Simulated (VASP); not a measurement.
# LaZn (Pm-3m) in VASP: single point with PBEsol

Aim: the single point of LaZn with PBEsol.

Everything below comes from runs of VASP 6.6.1. Logs are shortened: lines on timing, memory, paths and dates and some standing lists are left out, and cuts for length are marked.

**1. The cell of the first run**

Symmetry: Pm-3m, No. 221, cubic system. Conventional cell: a = 3.750 Å, b = 3.750 Å, c = 3.750 Å, α = 90.00°, β = 90.00°, γ = 90.00°. Within 4.3 Å of La (site symmetry m-3m) lie 8 Zn at 3.25 Å and 6 La at 3.75 Å. Within 4.3 Å of Zn (site symmetry m-3m) lie 8 La at 3.25 Å and 6 Zn at 3.75 Å.

**2. Single point, PBEsol**

File INCAR:

```
SYSTEM = LaZn
PREC = Accurate
ENCUT = 520
EDIFF = 1E-6
ISMEAR = 1
SIGMA = 0.1
LREAL = .FALSE.
LASPH = .TRUE.
NELM = 60
ALGO = Normal
ISIF = 2
LWAVE = .FALSE.
LCHARG = .TRUE.
GGA = PS
LELF = .TRUE.
LVHAR = .TRUE.
NBANDS = 18
```

File KPOINTS:

```
regular mesh
0
G
  6 6 6
  0 0 0
```

File POSCAR:

```
LaZn
1.0
    3.7500000000      0.0000000000      0.0000000000
    0.0000000000      3.7500000000      0.0000000000
    0.0000000000      0.0000000000      3.7500000000
La Zn
1 1
Direct
    0.5000000000      0.5000000000      0.5000000000
    0.0000000000      0.0000000000      0.0000000000
```

Potentials or basis: VASP PAW PBE potentials, release 64 (La, Zn).

On the command line:

```
> cat potpaw_PBE.64/La/POTCAR potpaw_PBE.64/Zn/POTCAR > POTCAR
> mpirun -np 1 vasp_std > vasp.out
```

OUTCAR:

```text
SYSTEM = LaZn
   PREC = Accurate
   ENCUT = 520
   EDIFF = 1E-6
   ISMEAR = 1
   LREAL = .FALSE.
   LASPH = .TRUE.
   NELM = 60
   ISIF = 2
   GGA = PS

 ion  position               nearest neighbor table
   1  0.500  0.500  0.500-   2 3.25   2 3.25   2 3.25   2 3.25   2 3.25   2 3.25   2 3.25   2 3.25

   2  0.000  0.000  0.000-   1 3.25   1 3.25   1 3.25   1 3.25   1 3.25   1 3.25   1 3.25   1 3.25

  LATTYP: Found a simple cubic cell.
 ALAT       =     3.7500000000

  Lattice vectors:

 A1 = (   3.7500000000,   0.0000000000,   0.0000000000)
 A2 = (   0.0000000000,   3.7500000000,   0.0000000000)
 A3 = (   0.0000000000,   0.0000000000,   3.7500000000)

Analysis of symmetry for initial positions (statically):
=====================================================================
 Subroutine PRICEL returns:
 Original cell was already a primitive cell.

 Routine SETGRP: Setting up the symmetry group for a
 simple cubic supercell.

 Subroutine GETGRP returns: Found 48 space group operations
[... 9 lines left out ...]

 Routine SETGRP: Setting up the symmetry group for a
 simple cubic supercell.

 Subroutine GETGRP returns: Found 48 space group operations
[... 11 lines left out ...]
                                     Primitive cell

  volume of cell :      52.7344

  direct lattice vectors                    reciprocal lattice vectors
     3.750000000  0.000000000  0.000000000     0.266666667  0.000000000  0.000000000
     0.000000000  3.750000000  0.000000000     0.000000000  0.266666667  0.000000000
     0.000000000  0.000000000  3.750000000     0.000000000  0.000000000  0.266666667

  length of vectors
     3.750000000  3.750000000  3.750000000     0.266666667  0.266666667  0.266666667

  position of ions in fractional coordinates (direct lattice)
     0.500000000  0.500000000  0.500000000
     0.000000000  0.000000000  0.000000000

  ion indices of the primitive-cell ions
   primitive index   ion index
                 1           1
                 2           2

----------------------------------------------------------------------------------------

 KPOINTS: regular mesh

Automatic generation of k-mesh.
 Grid dimensions read from file:
 generate k-points for:    6    6    6

 Generating k-lattice:

  Cartesian coordinates                     Fractional coordinates (reciprocal lattice)
     0.044444444  0.000000000  0.000000000     0.166666667  0.000000000  0.000000000
     0.000000000  0.044444444  0.000000000     0.000000000  0.166666667  0.000000000
     0.000000000  0.000000000  0.044444444     0.000000000  0.000000000  0.166666667

  Length of vectors
     0.044444444  0.044444444  0.044444444

  Shift w.r.t. Gamma in fractional coordinates (k-lattice)
     0.000000000  0.000000000  0.000000000

 Subroutine IBZKPT returns following result:
 ===========================================

 Found     20 irreducible k-points:

 Following reciprocal coordinates:
            Coordinates               Weight
  0.000000  0.000000  0.000000      1.000000
  0.166667  0.000000  0.000000      6.000000
  0.333333  0.000000  0.000000      6.000000
  0.500000  0.000000  0.000000      3.000000
  0.166667  0.166667  0.000000     12.000000
  0.333333  0.166667  0.000000     24.000000
[... 12 lines left out ...]
  0.500000  0.500000  0.333333      6.000000
  0.500000  0.500000  0.500000      1.000000
   k-points           NKPTS =     20   k-points in BZ     NKDIM =     20   number of bands    NBANDS=     18
   number of dos      NEDOS =    301   number of ions     NIONS =      2
   total plane-waves  NPLWV =  21952
   dimension x,y,z NGX =    28 NGY =   28 NGZ =   28
   dimension x,y,z NGXF=    56 NGYF=   56 NGZF=   56
   ions per type =               1   1
   NGX,Y,Z   is equivalent  to a cutoff of  12.41, 12.41, 12.41 a.u.
   NGXF,Y,Z  is equivalent  to a cutoff of  24.83, 24.83, 24.83 a.u.
 SYSTEM =  LaZn
   PREC   = accura    normal or accurate (medium, high low for compatibility)
   ISTART =      0    job   : 0-new  1-cont  2-samecut
   ICHARG =      2    charge: 1-file 2-atom 10-const
   ISPIN  =      1    spin polarized calculation?
   LNONCOLLINEAR =      F non collinear calculations
   LSORBIT =      F    spin-orbit coupling
   LASPH  =      T    aspherical Exc in radial PAW
   ENCUT  =  520.0 eV  38.22 Ry    6.18 a.u.   6.97  6.97  6.97*2*pi/ulx,y,z
   NELM   =     60;   NELMIN=  2; NELMDL= -5     # of ELM steps
   EDIFF  = 0.1E-05   stopping-criterion for ELM
   LREAL  =      F    real-space projection
   EDIFFG = 0.1E-04   stopping-criterion for IOM
   NSW    =      0    number of steps for IOM
   IBRION =     -1    ionic relax: 0-MD 1-quasi-New 2-CG
   NFREE  =      0    steps in history (QN), initial steepest desc. (CG)
   ISIF   =      2    stress and relaxation
   ISYM   =      2    0-nonsym 1-usesym 2-fastsym
   POTIM  = 0.5000    time-step for ionic-motion
   TEBEG  =    0.0;   TEEND  =   0.0 temperature during run
   PSTRESS=    0.0 pullay stress
   NELECT =      23.0000    total number of electrons
   NUPDOWN=      -1.0000    fix difference up-down
   EMIN   =  10.00;   EMAX   =-10.00  energy-range for DOS
   EFERMI =   0.00;   METHOD = LEGACY
   ISMEAR =     1;   SIGMA  =   0.10  broadening in eV -4-tet -1-fermi 0-gaus
   EFERMI_NEDOS =   21; number of points for ismear=-14 and -15
   IALGO  =     38    algorithm
   IMIX   =      4    mixing-type and parameters
     AMIX     =   0.40;   BMIX     =  1.00
     AMIX_MAG =   1.60;   BMIX_MAG =  1.00
  volume/ion in A,a.u.               =      26.37       177.93
  Fermi-wavevector in a.u.,A,eV,Ry     =   1.241517  2.346128 20.971553  1.541366
  Thomas-Fermi vector in A             =   2.375912
   LORBIT       =      0    0 simple, 1 ext, 2 COOP (PROOUT), +10 PAW based schemes
   GGA     = PS    functional components
   LHFCALC =     F    Hartree Fock is set to
   AEXX    =    0.0000 exact exchange contribution
   IVDW    =     0    specifies the selected vdW correction
   LEPSILON=     F    determine dielectric tensor
   LRPA    =     F    only Hartree local field effects (RPA)
 non-spin polarized calculation
 Methfessel and Paxton  Order N= 1 SIGMA  =   0.10
  energy-cutoff  :      520.00
  volume of cell :       52.73
 maximum number of plane-waves:      1452
 NGX is ok and might be reduce to    28
   NGX = 13   NGY = 13   NGZ = 13

 number of electron      23.0000032 magnetization

 Free energy of the ion-electron system (eV)
  ---------------------------------------------------
  ext. energy  EPLUGINS =         0.00000000
  ---------------------------------------------------
  free energy    TOTEN  =        -7.46810067 eV

  energy without entropy =       -7.46593338  energy(sigma->0) =       -7.46737824

 E-fermi :   6.0713     XC(G=0): -10.2576

 val. band max:        6.0660159658   @ k =   0.5000   0.5000   0.3333
 cond. band min:       6.1023541932   @ k =   0.1667   0.1667   0.0000
 fundamental gap:      0.0363382275
 Fermi energy:         6.0712539669

 k-point     1 :       0.0000    0.0000    0.0000
  band No.  band energies     occupation
      1     -26.7000      2.00000
      2     -10.0430      2.00000
      3     -10.0430      2.00000
      4     -10.0430      2.00000
      5      -0.8772      2.00000
      6      -0.8772      2.00000
[... 10 lines left out ...]
     17       8.0543     -0.00000
     18       8.0544     -0.00000

 k-point     2 :       0.1667    0.0000    0.0000
  band No.  band energies     occupation
      1     -26.6830      2.00000
      2     -10.2701      2.00000
      3     -10.0242      2.00000
      4     -10.0242      2.00000
      5      -0.8652      2.00000
      6      -0.8302      2.00000
[... 10 lines left out ...]
     17       8.0703     -0.00000
     18       8.0703     -0.00000

 k-point     3 :       0.3333    0.0000    0.0000
  band No.  band energies     occupation
      1     -26.6486      2.00000
      2     -10.6879      2.00000
      3      -9.9862      2.00000
      4      -9.9862      2.00000
      5      -0.8411      2.00000
      6      -0.7412      2.00000
[... 10 lines left out ...]
     17       8.1072      0.00000
     18       8.1081      0.00000

 k-point     4 :       0.5000    0.0000    0.0000
  band No.  band energies     occupation
      1     -26.6312      2.00000
      2     -10.8819      2.00000
      3      -9.9671      2.00000
      4      -9.9671      2.00000
      5      -0.8291      2.00000
      6      -0.7347      2.00000
[... 10 lines left out ...]
     17       8.1245      0.00000
     18       8.1446      0.00000

 k-point     5 :       0.1667    0.1667    0.0000
  band No.  band energies     occupation
      1     -26.6661      2.00000
      2     -10.2649      2.00000
      3     -10.2252      2.00000
      4     -10.0050      2.00000
      5      -0.8413      2.00000
      6      -0.8040      2.00000
[... 10 lines left out ...]
     17       8.0882      0.00000
     18       8.1398      0.00000

 k-point     6 :       0.3333    0.1667    0.0000
  band No.  band energies     occupation
      1     -26.6322      2.00000
      2     -10.6539      2.00000
      3     -10.1938      2.00000
      4      -9.9661      2.00000
      5      -0.8224      2.00000
      6      -0.7663      2.00000
[... 223 lines left out ...]
 k-point    17 :       0.3333    0.3333    0.3333
  band No.  band energies     occupation
      1     -26.5507      2.00000
      2     -10.5168      2.00000
      3     -10.4873      2.00000
      4     -10.4873      2.00000
      5      -0.8100      2.00000
      6      -0.7578      2.00000
[... 10 lines left out ...]
     17       8.2777      0.00000
     18       8.3755      0.00000

 k-point    18 :       0.5000    0.3333    0.3333
  band No.  band energies     occupation
      1     -26.5343      2.00000
      2     -10.6723      2.00000
      3     -10.4752      2.00000
      4     -10.4610      2.00000
      5      -0.8005      2.00000
      6      -0.7716      2.00000
[... 10 lines left out ...]
     17       8.3218      0.00000
     18       8.3274      0.00000

 k-point    19 :       0.5000    0.5000    0.3333
  band No.  band energies     occupation
      1     -26.5181      2.00000
      2     -10.6410      2.00000
      3     -10.6410      2.00000
      4     -10.4415      2.00000
      5      -0.7629      2.00000
      6      -0.7590      2.00000
[... 10 lines left out ...]
     17       8.3409      0.00000
     18       8.3473      0.00000

 k-point    20 :       0.5000    0.5000    0.5000
  band No.  band energies     occupation
      1     -26.5020      2.00000
      2     -10.6129      2.00000
      3     -10.6129      2.00000
      4     -10.6129      2.00000
      5      -0.7389      2.00000
      6      -0.7389      2.00000
[... 10 lines left out ...]
     17       8.3474      0.00000
     18       8.3474      0.00000

------------------------ aborting loop because EDIFF is reached ----------------------------------------

  FORCE on cell =-STRESS in cart. coord.  units (eV):
  Direction    XX          YY          ZZ          XY          YZ          ZX
  --------------------------------------------------------------------------------------
  -------------------------------------------------------------------------------------
  Total       -0.7823751     -0.7823751     -0.7823751     -0.0000000     -0.0000000     -0.0000000
  in kB      -23.7701443    -23.7701443    -23.7701443     -0.0000000     -0.0000000     -0.0000000
  external PRESSURE =     -23.7701443 kB  Pullay stress =       0.0000000 kB

 VOLUME and BASIS-vectors are now :
 -----------------------------------------------------------------------------
  energy-cutoff  :      520.00
  volume of cell :       52.73
      direct lattice vectors                 reciprocal lattice vectors
     3.750000000  0.000000000  0.000000000     0.266666667  0.000000000  0.000000000
     0.000000000  3.750000000  0.000000000     0.000000000  0.266666667  0.000000000
     0.000000000  0.000000000  3.750000000     0.000000000  0.000000000  0.266666667

 POSITION                                       TOTAL-FORCE (eV/Angst)
 -----------------------------------------------------------------------------------
      1.87500      1.87500      1.87500         0.000000      0.000000      0.000000
      0.00000      0.00000      0.00000         0.000000      0.000000      0.000000
 -----------------------------------------------------------------------------------
    total drift:                               -0.000000      0.000000      0.000000

  FREE ENERGIE OF THE ION-ELECTRON SYSTEM (eV)
  ---------------------------------------------------
  free  energy   TOTEN  =        -7.4681006723 eV

  energy  without entropy=       -7.4659333837  energy(sigma->0) =       -7.46737824
```

Run time: 44 s. Hardware: 1 thread of Intel Xeon 8259CL, shared host; peak memory 0.18 GiB.

What came out:

* Free energy: -7.4681 eV
* Pressure: -2.4 GPa

Caveat: the PAW data sets were made with another functional, which shifts forces and pressure a little; spin-orbit coupling is left out, which moves the levels of the heavy elements.
